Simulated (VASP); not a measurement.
# K3LaCl6 (Fm-3m) in VASP: single point with r2SCAN

Aim: the single point of K3LaCl6 with r2SCAN.

Everything below comes from runs of VASP 6.6.1. Logs are shortened: lines on timing, memory, paths and dates and some standing lists are left out, and cuts for length are marked.

## (1) The cell of the first run

Symmetry: Fm-3m, No. 225, cubic system. Conventional cell: a = 11.512 Å, b = 11.512 Å, c = 11.512 Å, α = 90.00°, β = 90.00°, γ = 90.00°. Within 5.3 Å of K (site symmetry -43m) lie 12 Cl at 4.07 Å and 4 K at 4.99 Å and 4 La at 4.99 Å. K (site symmetry m-3m) has 6 Cl at 2.99 Å within 3.9 Å. Within 3.6 Å of La (site symmetry m-3m) lie 6 Cl at 2.77 Å. Cl (site symmetry 4mm) has 1 La at 2.77 Å and 1 K at 2.99 Å within 3.6 Å.

## (2) Single point, r2SCAN

Input file POSCAR:

```
K3LaCl6
1.0
    0.0000000000      5.7561930000      5.7561930000
    5.7561930000      0.0000000000      5.7561930000
    5.7561930000      5.7561930000      0.0000000000
K La Cl
3 1 6
Direct
    0.7500000000      0.7500000000      0.7500000000
    0.2500000000      0.2500000000      0.2500000000
    0.5000000000      0.5000000000      0.5000000000
    0.0000000000      0.0000000000      0.0000000000
    0.7598090000      0.2401910000      0.2401910000
    0.2401910000      0.2401910000      0.7598090000
    0.2401910000      0.7598090000      0.7598090000
    0.2401910000      0.7598090000      0.2401910000
    0.7598090000      0.2401910000      0.7598090000
    0.7598090000      0.7598090000      0.2401910000
```

Input file INCAR.step1:

```
ALGO     = Normal         # electronic algorithm
EDIFF    = 1E-4           # SCF threshold, eV
ENCUT    = 520            # plane-wave cutoff, eV
GGA      = PE             # functional
ISMEAR   = 0              # smearing method
LASPH    = T              # aspherical terms in the spheres
LCHARG   = F              # write CHGCAR
LREAL    = F              # projectors in reciprocal space
LWAVE    = T              # write WAVECAR
NBANDS   = 51             # bands
NELECT   = 79.5         
NELM     = 60             # most SCF steps
PREC     = Accurate       # precision mode
SIGMA    = 0.05           # smearing width, eV
```

Input file INCAR.step2:

```
ALGO     = Normal         # electronic algorithm
EDIFF    = 1E-6           # SCF threshold, eV
ENCUT    = 520            # plane-wave cutoff, eV
ISIF     = 2              # what is computed and relaxed
ISMEAR   = 0              # smearing method
ISTART   = 1            
LASPH    = T              # aspherical terms in the spheres
LCHARG   = F              # write CHGCAR
LMIXTAU  = T            
LREAL    = F              # projectors in reciprocal space
LWAVE    = F              # write WAVECAR
METAGGA  = R2SCAN         # meta-GGA
NBANDS   = 51             # bands
NELECT   = 79.5         
NELM     = 60             # most SCF steps
PREC     = Accurate       # precision mode
SIGMA    = 0.05           # smearing width, eV
```

Input file KPOINTS:

```
k-points
0
Gamma
  4 4 4
```

Potentials or basis: VASP PAW PBE potentials, release 64 (K_sv, La, Cl).

Run with:

```bash
cat potpaw_PBE.64/K_sv/POTCAR potpaw_PBE.64/La/POTCAR potpaw_PBE.64/Cl/POTCAR > POTCAR
cp INCAR.step1 INCAR
mpirun -np 1 vasp_std > vasp.out
cp INCAR.step2 INCAR
mpirun -np 1 vasp_std > vasp.out
```

OUTCAR:

```text
EDIFF = 1E-6
   ENCUT = 520
   ISIF = 2
   ISMEAR = 0
   ISTART = 1
   LASPH = T
   LREAL = F
   METAGGA = R2SCAN
   NELECT = 79.5
   NELM = 60
   PREC = Accurate

 ion  position               nearest neighbor table
   1  0.750  0.750  0.750-
   2  0.250  0.250  0.250-
   3  0.500  0.500  0.500-   5 2.99   6 2.99   7 2.99   8 2.99   9 2.99  10 2.99
   4  0.000  0.000  0.000-   5 2.77   6 2.77   7 2.77   8 2.77   9 2.77  10 2.77
   5  0.760  0.240  0.240-   4 2.77   3 2.99
   6  0.240  0.240  0.760-   4 2.77   3 2.99
   7  0.240  0.760  0.760-   4 2.77   3 2.99
   8  0.240  0.760  0.240-   4 2.77   3 2.99
   9  0.760  0.240  0.760-   4 2.77   3 2.99
  10  0.760  0.760  0.240-   4 2.77   3 2.99

  LATTYP: Found a face centered cubic cell.
 ALAT       =    11.5123860000

  Lattice vectors:

 A1 = (   0.0000000000,   5.7561930000,   5.7561930000)
 A2 = (   5.7561930000,   0.0000000000,   5.7561930000)
 A3 = (   5.7561930000,   5.7561930000,   0.0000000000)

Analysis of symmetry for initial positions (statically):
=====================================================================
 Subroutine PRICEL returns:
 Original cell was already a primitive cell.

 Routine SETGRP: Setting up the symmetry group for a
 face centered cubic supercell.

 Subroutine GETGRP returns: Found 48 space group operations
 (whereof 48 operations were pure point group operations)
 out of a pool of 48 trial point group operations.

The static configuration has the point symmetry O_h .

Analysis of symmetry for dynamics (positions and initial velocities):
=====================================================================
 Subroutine PRICEL returns:
 Original cell was already a primitive cell.

 Routine SETGRP: Setting up the symmetry group for a
 face centered cubic supercell.

 Subroutine GETGRP returns: Found 48 space group operations
 (whereof 48 operations were pure point group operations)
 out of a pool of 48 trial point group operations.

The dynamic configuration has the point symmetry O_h .

 Subroutine INISYM returns: Found 48 space group operations
 (whereof 48 operations are pure point group operations),
 and found     1 'primitive' translations

----------------------------------------------------------------------------------------

[... 97 lines left out ...]
   ISIF   =      2    stress and relaxation
   ISYM   =      2    0-nonsym 1-usesym 2-fastsym
   POTIM  = 0.5000    time-step for ionic-motion
   TEBEG  =    0.0;   TEEND  =   0.0 temperature during run
   PSTRESS=    0.0 pullay stress
   NELECT =      79.5000    total number of electrons
   NUPDOWN=      -1.0000    fix difference up-down
   EMIN   =  10.00;   EMAX   =-10.00  energy-range for DOS
   EFERMI =   0.00;   METHOD = LEGACY
   ISMEAR =     0;   SIGMA  =   0.05  broadening in eV -4-tet -1-fermi 0-gaus
   EFERMI_NEDOS =   21; number of points for ismear=-14 and -15
   IALGO  =     38    algorithm
   IMIX   =      4    mixing-type and parameters
     AMIX     =   0.40;   BMIX     =  1.00
     AMIX_MAG =   1.60;   BMIX_MAG =  1.00
  volume/ion in A,a.u.               =      38.14       257.41
  Fermi-wavevector in a.u.,A,eV,Ry     =   0.970626  1.834217 12.818247  0.942115
  Thomas-Fermi vector in A             =   2.100776
   LORBIT       =      0    0 simple, 1 ext, 2 COOP (PROOUT), +10 PAW based schemes
   METAGGA = R2SCAN    functional components
   LHFCALC =     F    Hartree Fock is set to
   AEXX    =    0.0000 exact exchange contribution
   IVDW    =     0    specifies the selected vdW correction
   LEPSILON=     F    determine dielectric tensor
   LRPA    =     F    only Hartree local field effects (RPA)
 non-spin polarized calculation
 Gauss-broadening in eV      SIGMA  =   0.05
  energy-cutoff  :      520.00
  volume of cell :      381.45
 maximum number of plane-waves:     10326
 NGX is ok and might be reduce to    64
   NGX = 31   NGY = 31   NGZ = 31

 number of electron      79.5000002 magnetization

 Free energy of the ion-electron system (eV)
  ---------------------------------------------------
  ext. energy  EPLUGINS =         0.00000000
  ---------------------------------------------------
  free energy    TOTEN  =      -106.34784186 eV

  energy without entropy =     -106.33186446  energy(sigma->0) =     -106.33985316

 E-fermi :  -2.2132     XC(G=0):  -7.1226

 val. band max:       -2.2374553663   @ k =   0.2500   0.0000   0.0000
 cond. band min:      -2.1903794912   @ k =   0.5000   0.5000   0.0000
 fundamental gap:      0.0470758751
 Fermi energy:        -2.2131945927

 k-point     1 :       0.0000    0.0000    0.0000
  band No.  band energies     occupation
      1     -32.9218      2.00000
      2     -31.7365      2.00000
      3     -31.7363      2.00000
      4     -29.9473      2.00000
      5     -16.8596      2.00000
      6     -16.8596      2.00000
[... 421 lines left out ...]
     50       4.3307      0.00000
     51       5.0120      0.00000

------------------------ aborting loop because EDIFF is reached ----------------------------------------

  FORCE on cell =-STRESS in cart. coord.  units (eV):
  Direction    XX          YY          ZZ          XY          YZ          ZX
  --------------------------------------------------------------------------------------
  -------------------------------------------------------------------------------------
  Total       -3.0518477     -3.0518477     -3.0518477     -0.0000000     -0.0000000      0.0000000
  in kB      -12.8185059    -12.8185059    -12.8185059     -0.0000000     -0.0000000      0.0000000
  external PRESSURE =     -12.8185059 kB  Pullay stress =       0.0000000 kB

 VOLUME and BASIS-vectors are now :
 -----------------------------------------------------------------------------
  energy-cutoff  :      520.00
  volume of cell :      381.45
      direct lattice vectors                 reciprocal lattice vectors
     0.000000000  5.756193000  5.756193000    -0.086862967  0.086862967  0.086862967
     5.756193000  0.000000000  5.756193000     0.086862967 -0.086862967  0.086862967
     5.756193000  5.756193000  0.000000000     0.086862967  0.086862967 -0.086862967

 POSITION                                       TOTAL-FORCE (eV/Angst)
 -----------------------------------------------------------------------------------
      8.63429      8.63429      8.63429         0.000000      0.000000     -0.000000
      2.87810      2.87810      2.87810         0.000000     -0.000000      0.000000
      5.75619      5.75619      5.75619         0.000000      0.000000      0.000000
      0.00000      0.00000      0.00000         0.000000      0.000000      0.000000
      2.76517      5.75619      5.75619         0.046855      0.000000      0.000000
      5.75619      5.75619      2.76517         0.000000      0.000000      0.046855
      8.74721      5.75619      5.75619        -0.046855      0.000000      0.000000
      5.75619      2.76517      5.75619         0.000000      0.046855      0.000000
      5.75619      8.74721      5.75619         0.000000     -0.046855      0.000000
      5.75619      5.75619      8.74721         0.000000      0.000000     -0.046855
 -----------------------------------------------------------------------------------
    total drift:                                0.000000      0.000000      0.000000

  FREE ENERGIE OF THE ION-ELECTRON SYSTEM (eV)
  ---------------------------------------------------
  free  energy   TOTEN  =      -106.3478418609 eV

  energy  without entropy=     -106.3318644642  energy(sigma->0) =     -106.33985316
```

OSZICAR.step1:

```text
N       E                     dE             d eps       ncg     rms          rms(c)
DAV:   1     0.936501664498E+03    0.93650E+03   -0.29952E+04   816   0.147E+03
DAV:   2     0.154357388498E+03   -0.78214E+03   -0.72694E+03  1003   0.379E+02
DAV:   3    -0.209583754404E+02   -0.17532E+03   -0.15870E+03  1069   0.168E+02
DAV:   4    -0.392274548184E+02   -0.18269E+02   -0.18135E+02  1248   0.505E+01
DAV:   5    -0.401525956602E+02   -0.92514E+00   -0.92174E+00  1328   0.129E+01    0.752E+00
DAV:   6    -0.391766231945E+02    0.97597E+00   -0.27925E+00  1184   0.585E+00    0.507E+00
DAV:   7    -0.389224466921E+02    0.25418E+00   -0.11764E+00  1192   0.358E+00    0.266E+00
DAV:   8    -0.389024833464E+02    0.19963E-01   -0.15924E-01  1416   0.206E+00    0.578E-01
DAV:   9    -0.388997163979E+02    0.27669E-02   -0.17689E-02  1256   0.744E-01    0.328E-01
DAV:  10    -0.388983669034E+02    0.13495E-02   -0.96121E-03  1144   0.605E-01    0.116E-01
DAV:  11    -0.388982587397E+02    0.10816E-03   -0.25498E-03  1208   0.303E-01    0.869E-02
DAV:  12    -0.388982806101E+02   -0.21870E-04   -0.26059E-04   776   0.832E-02
   1 F= -.38898281E+02 E0= -.38890220E+02  d E =-.161204E-01
```

It took 23 min on 1 thread of Oxide Virtual Turin-like, shared host; peak memory 0.7 GiB.

Results:

```yaml
Free_energy: -106.3478 eV
Largest_force: 0.047 eV/Å
```

Forces on the atoms (eV/Å):
```
K    0.000  0.000  0.000
K    0.000  0.000  0.000
K    0.000  0.000  0.000
La   0.000  0.000  0.000
Cl   0.047  0.000  0.000
Cl   0.000  0.000  0.047
Cl  -0.047  0.000  0.000
Cl   0.000  0.047  0.000
Cl   0.000 -0.047  0.000
Cl   0.000  0.000 -0.047
```

Caveat: the cell carries a net charge on a neutralising background, which shifts energy and pressure; the cell is charged against a uniform background, so pressure and absolute levels hang on convention; the PAW data sets were made with another functional, which shifts forces and pressure a little; spin-orbit coupling is left out, which moves the levels of the heavy elements.
